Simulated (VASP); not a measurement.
# AlOs (Pm-3m) in VASP: notebook

The runs below take AlOs through single point, with PBEsol.

Everything below comes from runs of VASP 6.6.1. Logs are shortened: lines on timing, memory, paths and dates and some standing lists are left out, and cuts for length are marked.

## (1) The cell of the first run

Symmetry: Pm-3m, No. 221, cubic system. Conventional cell: a = 2.941 Å, b = 2.941 Å, c = 2.941 Å, α = 90.00°, β = 90.00°, γ = 90.00°. Al (site symmetry m-3m) has 8 Os at 2.55 Å and 6 Al at 2.94 Å within 3.4 Å. Os (site symmetry m-3m) has 8 Al at 2.55 Å and 6 Os at 2.94 Å within 3.4 Å.

## (2) Single point, PBEsol

INCAR

```
  ALGO = Normal
  EDIFF = 1E-6
  ENCUT = 520
  GGA = PS
  ISIF = 2
  ISMEAR = -1
  LASPH = T
  LCHARG = F
  LREAL = F
  LWAVE = F
  NBANDS = 12
  NELM = 100
  PREC = Accurate
  SIGMA = 0.08
```

KPOINTS

```
k-points
0
Gamma
  16 16 16
```

POSCAR

```
AlOs
1.0
    2.9406398819      0.0000000000      0.0000000000
    0.0000000000      2.9406398819      0.0000000000
    0.0000000000      0.0000000000      2.9406398819
Al Os
1 1
Direct
    0.0000000000      0.0000000000      0.0000000000
    0.5000000000      0.5000000000      0.5000000000
```

Potentials or basis: VASP PAW PBE potentials, release 64 (Al, Os).

Launch:

```bash
$ cat potpaw_PBE.64/Al/POTCAR potpaw_PBE.64/Os/POTCAR > POTCAR
$ mpirun -np 1 vasp_std > vasp.out
```

OUTCAR:

```text
EDIFF = 1E-6
   ENCUT = 520
   GGA = PS
   ISIF = 2
   ISMEAR = -1
   LASPH = T
   LREAL = F
   NELM = 100
   PREC = Accurate

 ion  position               nearest neighbor table
   1  0.000  0.000  0.000-   2 2.55   2 2.55   2 2.55   2 2.55   2 2.55   2 2.55   2 2.55   2 2.55

   2  0.500  0.500  0.500-   1 2.55   1 2.55   1 2.55   1 2.55   1 2.55   1 2.55   1 2.55   1 2.55

  LATTYP: Found a simple cubic cell.
 ALAT       =     2.9406398819

  Lattice vectors:

 A1 = (   2.9406398819,   0.0000000000,   0.0000000000)
 A2 = (   0.0000000000,   2.9406398819,   0.0000000000)
 A3 = (   0.0000000000,   0.0000000000,   2.9406398819)

Analysis of symmetry for initial positions (statically):
=====================================================================
 Subroutine PRICEL returns:
 Original cell was already a primitive cell.

 Routine SETGRP: Setting up the symmetry group for a
 simple cubic supercell.

 Subroutine GETGRP returns: Found 48 space group operations
 (whereof 48 operations were pure point group operations)
 out of a pool of 48 trial point group operations.

The static configuration has the point symmetry O_h .

Analysis of symmetry for dynamics (positions and initial velocities):
=====================================================================
 Subroutine PRICEL returns:
 Original cell was already a primitive cell.

 Routine SETGRP: Setting up the symmetry group for a
 simple cubic supercell.

 Subroutine GETGRP returns: Found 48 space group operations
 (whereof 48 operations were pure point group operations)
 out of a pool of 48 trial point group operations.

The dynamic configuration has the point symmetry O_h .

 Subroutine INISYM returns: Found 48 space group operations
 (whereof 48 operations are pure point group operations),
 and found     1 'primitive' translations

----------------------------------------------------------------------------------------

                                     Primitive cell

  volume of cell :      25.4288

  direct lattice vectors                    reciprocal lattice vectors
     2.940639882  0.000000000  0.000000000     0.340062041  0.000000000  0.000000000
     0.000000000  2.940639882  0.000000000     0.000000000  0.340062041  0.000000000
     0.000000000  0.000000000  2.940639882     0.000000000  0.000000000  0.340062041

  length of vectors
     2.940639882  2.940639882  2.940639882     0.340062041  0.340062041  0.340062041

  position of ions in fractional coordinates (direct lattice)
     0.000000000  0.000000000  0.000000000
     0.500000000  0.500000000  0.500000000

  ion indices of the primitive-cell ions
   primitive index   ion index
                 1           1
                 2           2

----------------------------------------------------------------------------------------

 KPOINTS: k-points

Automatic generation of k-mesh.
 Grid dimensions read from file:
 generate k-points for:   16   16   16

 Generating k-lattice:

  Cartesian coordinates                     Fractional coordinates (reciprocal lattice)
     0.021253878  0.000000000  0.000000000     0.062500000  0.000000000  0.000000000
     0.000000000  0.021253878  0.000000000     0.000000000  0.062500000  0.000000000
     0.000000000  0.000000000  0.021253878     0.000000000  0.000000000  0.062500000

  Length of vectors
     0.021253878  0.021253878  0.021253878

  Shift w.r.t. Gamma in fractional coordinates (k-lattice)
     0.000000000  0.000000000  0.000000000

 Subroutine IBZKPT returns following result:
 ===========================================

 Found    165 irreducible k-points:

 Following reciprocal coordinates:
            Coordinates               Weight
  0.000000  0.000000  0.000000      1.000000
  0.062500  0.000000  0.000000      6.000000
  0.125000  0.000000  0.000000      6.000000
  0.187500  0.000000  0.000000      6.000000
  0.250000  0.000000  0.000000      6.000000
  0.312500  0.000000  0.000000      6.000000
[... 16 lines left out ...]
  0.437500  0.125000  0.000000     24.000000
  0.500000  0.125000  0.000000     12.000000
 [... further k-points ...]
   k-points           NKPTS =    165   k-points in BZ     NKDIM =    165   number of bands    NBANDS=     12
   number of dos      NEDOS =    301   number of ions     NIONS =      2
   total plane-waves  NPLWV =  13824
   dimension x,y,z NGX =    24 NGY =   24 NGZ =   24
   dimension x,y,z NGXF=    48 NGYF=   48 NGZF=   48
   ions per type =               1   1
   NGX,Y,Z   is equivalent  to a cutoff of  13.57, 13.57, 13.57 a.u.
   NGXF,Y,Z  is equivalent  to a cutoff of  27.14, 27.14, 27.14 a.u.
 SYSTEM =  unknown system
   PREC   = accura    normal or accurate (medium, high low for compatibility)
   ISTART =      0    job   : 0-new  1-cont  2-samecut
   ICHARG =      2    charge: 1-file 2-atom 10-const
   ISPIN  =      1    spin polarized calculation?
   LNONCOLLINEAR =      F non collinear calculations
   LSORBIT =      F    spin-orbit coupling
   LASPH  =      T    aspherical Exc in radial PAW
   ENCUT  =  520.0 eV  38.22 Ry    6.18 a.u.   5.47  5.47  5.47*2*pi/ulx,y,z
   NELM   =    100;   NELMIN=  2; NELMDL= -5     # of ELM steps
   EDIFF  = 0.1E-05   stopping-criterion for ELM
   LREAL  =      F    real-space projection
   EDIFFG = 0.1E-04   stopping-criterion for IOM
   NSW    =      0    number of steps for IOM
   IBRION =     -1    ionic relax: 0-MD 1-quasi-New 2-CG
   NFREE  =      0    steps in history (QN), initial steepest desc. (CG)
   ISIF   =      2    stress and relaxation
   ISYM   =      2    0-nonsym 1-usesym 2-fastsym
   POTIM  = 0.5000    time-step for ionic-motion
   TEBEG  =    0.0;   TEEND  =   0.0 temperature during run
   PSTRESS=    0.0 pullay stress
   NELECT =      11.0000    total number of electrons
   NUPDOWN=      -1.0000    fix difference up-down
   EMIN   =  10.00;   EMAX   =-10.00  energy-range for DOS
   EFERMI =   0.00;   METHOD = LEGACY
   ISMEAR =    -1;   SIGMA  =   0.08  broadening in eV -4-tet -1-fermi 0-gaus
   EFERMI_NEDOS =   21; number of points for ismear=-14 and -15
   IALGO  =     38    algorithm
   IMIX   =      4    mixing-type and parameters
     AMIX     =   0.40;   BMIX     =  1.00
     AMIX_MAG =   1.60;   BMIX_MAG =  1.00
  volume/ion in A,a.u.               =      12.71        85.80
  Fermi-wavevector in a.u.,A,eV,Ry     =   1.238123  2.339714 20.857040  1.532949
  Thomas-Fermi vector in A             =   2.372662
   LORBIT       =      0    0 simple, 1 ext, 2 COOP (PROOUT), +10 PAW based schemes
   GGA     = PS    functional components
   LHFCALC =     F    Hartree Fock is set to
   AEXX    =    0.0000 exact exchange contribution
   IVDW    =     0    specifies the selected vdW correction
   LEPSILON=     F    determine dielectric tensor
   LRPA    =     F    only Hartree local field effects (RPA)
 non-spin polarized calculation
  energy-cutoff  :      520.00
  volume of cell :       25.43
 maximum number of plane-waves:       715
 NGX is ok and might be reduce to    24
   NGX = 11   NGY = 11   NGZ = 11

 number of electron      10.9999999 magnetization

 Free energy of the ion-electron system (eV)
  ---------------------------------------------------
  ext. energy  EPLUGINS =         0.00000000
  ---------------------------------------------------
  free energy    TOTEN  =       -17.02341716 eV

  energy without entropy =      -16.99693828  energy(sigma->0) =      -17.01017772

 E-fermi :   9.6550     XC(G=0): -13.0051

 val. band max:        9.6408210129   @ k =   0.3750   0.3750   0.3125
 cond. band min:       9.6598040614   @ k =   0.5000   0.4375   0.1250
 fundamental gap:      0.0189830485
 Fermi energy:         9.6549880370

 k-point     1 :       0.0000    0.0000    0.0000
  band No.  band energies     occupation
      1      -1.7317      2.00000
      2       5.0766      2.00000
      3       5.0766      2.00000
      4      10.1098      0.00677
      5      10.1098      0.00677
      6      10.1098      0.00677
      7      15.5182      0.00000
      8      15.5182      0.00000
      9      15.5182      0.00000
     10      21.5332      0.00000
     11      21.5332      0.00000
     12      23.9142      0.00000

 k-point     2 :       0.0625    0.0000    0.0000
  band No.  band energies     occupation
      1      -1.6468      2.00000
      2       5.1083      2.00000
      3       5.1142      2.00000
      4       9.9642      0.04104
      5       9.9642      0.04104
      6      10.1234      0.00571
      7      15.1562      0.00000
      8      15.7159      0.00000
      9      15.7159      0.00000
     10      21.2484      0.00000
     11      21.7812      0.00000
     12      24.2093      0.00000

 k-point     3 :       0.1250    0.0000    0.0000
  band No.  band energies     occupation
      1      -1.3960      2.00000
      2       5.2007      2.00000
      3       5.2079      2.00000
      4       9.5936      1.36591
      5       9.5936      1.36588
      6      10.1627      0.00350
      7      14.3283      0.00000
      8      16.2424      0.00000
      9      16.2424      0.00000
     10      20.5291      0.00000
     11      22.2096      0.00000
     12      25.1592      0.00000
[... 286 lines left out ...]
 k-point    23 :       0.4375    0.1250    0.0000
  band No.  band energies     occupation
      1       1.9608      2.00000
      2       3.8833      2.00000
      3       6.2139      2.00000
      4       7.6278      2.00000
      5       7.8046      2.00000
      6      10.0349      0.01717
      7      12.4739      0.00000
      8      17.2607      0.00000
      9      18.5966      0.00000
     10      21.0219      0.00000
     11      22.3165      0.00000
     12      23.5787      0.00000

 k-point    24 :       0.5000    0.1250    0.0000
  band No.  band energies     occupation
      1       2.4263      2.00000
      2       3.4358      2.00000
      3       6.2691      2.00000
      4       7.5866      2.00000
      5       7.7389      2.00000
      6      10.0517      0.01394
      7      12.5022      0.00000
      8      17.1713      0.00000
      9      18.8306      0.00000
     10      21.4305      0.00000
     11      21.8633      0.00000
     12      23.1471      0.00000

 [... further k-points ...]

------------------------ aborting loop because EDIFF is reached ----------------------------------------

  FORCE on cell =-STRESS in cart. coord.  units (eV):
  Direction    XX          YY          ZZ          XY          YZ          ZX
  --------------------------------------------------------------------------------------
  -------------------------------------------------------------------------------------
  Total        2.5238654      2.5238654      2.5238654     -0.0000000      0.0000000     -0.0000000
  in kB      159.0198176    159.0198176    159.0198176     -0.0000000      0.0000000     -0.0000000
  external PRESSURE =     159.0198176 kB  Pullay stress =       0.0000000 kB

 VOLUME and BASIS-vectors are now :
 -----------------------------------------------------------------------------
  energy-cutoff  :      520.00
  volume of cell :       25.43
      direct lattice vectors                 reciprocal lattice vectors
     2.940639882  0.000000000  0.000000000     0.340062041  0.000000000  0.000000000
     0.000000000  2.940639882  0.000000000     0.000000000  0.340062041  0.000000000
     0.000000000  0.000000000  2.940639882     0.000000000  0.000000000  0.340062041

 POSITION                                       TOTAL-FORCE (eV/Angst)
 -----------------------------------------------------------------------------------
      0.00000      0.00000      0.00000         0.000000      0.000000      0.000000
      1.47032      1.47032      1.47032         0.000000      0.000000      0.000000
 -----------------------------------------------------------------------------------
    total drift:                                0.000000     -0.000000     -0.000000

  FREE ENERGIE OF THE ION-ELECTRON SYSTEM (eV)
  ---------------------------------------------------
  free  energy   TOTEN  =       -17.0234171603 eV

  energy  without entropy=      -16.9969382830  energy(sigma->0) =      -17.01017772
```

It took 10 s on 1 thread of Intel Xeon 6975P-C (Granite Rapids), shared host; peak memory 0.18 GiB.

What came out:

```yaml
Free_energy: -17.0234 eV
Pressure: 15.9 GPa
Band_gap_on_the_k_mesh: zero (an odd number of electrons rules out a gap without spin polarisation)
```

Caveat: the cell stands under pressure; the PAW data sets were made with another functional, which shifts forces and pressure a little; spin-orbit coupling is left out, which moves the levels of the heavy elements.

## (3) Single point, PBEsol

This run uses another cell than the first one, of 13.06 Å³/atom.

INCAR

```
ALGO = Normal
EDIFF = 1E-7
ENCUT = 520
GGA = PS
ISIF = 2
ISMEAR = -1
LASPH = True
LCHARG = False
LREAL = False
LWAVE = False
NBANDS = 12
NELM = 100
PREC = Accurate
SIGMA = 0.08
```

KPOINTS is that of step 2.

POSCAR

```
AlOs
1.0
    2.9671291395      0.0000000000      0.0000000000
    0.0000000000      2.9671291395      0.0000000000
    0.0000000000      0.0000000000      2.9671291395
Al Os
1 1
Direct
    0.0000000000      0.0000000000      0.0000000000
    0.5000000000      0.5000000000      0.5000000000
```

Potentials or basis: VASP PAW PBE potentials, release 64 (Al, Os).

Launch:

```bash
$ cat potpaw_PBE.64/Al/POTCAR potpaw_PBE.64/Os/POTCAR > POTCAR
$ mpirun -np 1 vasp_std > vasp.out
```

Run time: 11 s. Hardware: 1 thread of Intel Xeon 6975P-C (Granite Rapids), shared host; peak memory 0.18 GiB.

Results (log left out):

```
Free energy            : -17.0743 eV
Pressure               : 7.7 GPa
Band gap on the k mesh : zero (an odd number of electrons rules out a gap without spin polarisation)
```

Levels at points of the mesh, in eV from the Fermi level:
| k point | band 3 | band 4 | band 5 | band 6 | band 7 | band 8 | band 9 | band 10 |
| --- | --- | --- | --- | --- | --- | --- | --- | --- |
| (0.00, 0.00, 0.00) | -4.40 | 0.43 | 0.43 | 0.43 | 5.74 | 5.74 | 5.74 | 11.72 |
| (0.50, 0.00, 0.00) | -3.45 | -1.92 | -1.92 | 0.79 | 2.72 | 7.02 | 10.68 | 10.68 |
| (0.50, 0.50, 0.00) | -1.91 | -1.91 | -1.38 | -1.38 | 2.28 | 4.63 | 7.68 | 10.47 |
| (0.50, 0.50, 0.50) | -5.46 | 2.41 | 2.42 | 2.42 | 3.56 | 3.56 | 3.56 | 8.99 |

Caveat: the cell stands under pressure; the PAW data sets were made with another functional, which shifts forces and pressure a little; spin-orbit coupling is left out, which moves the levels of the heavy elements.
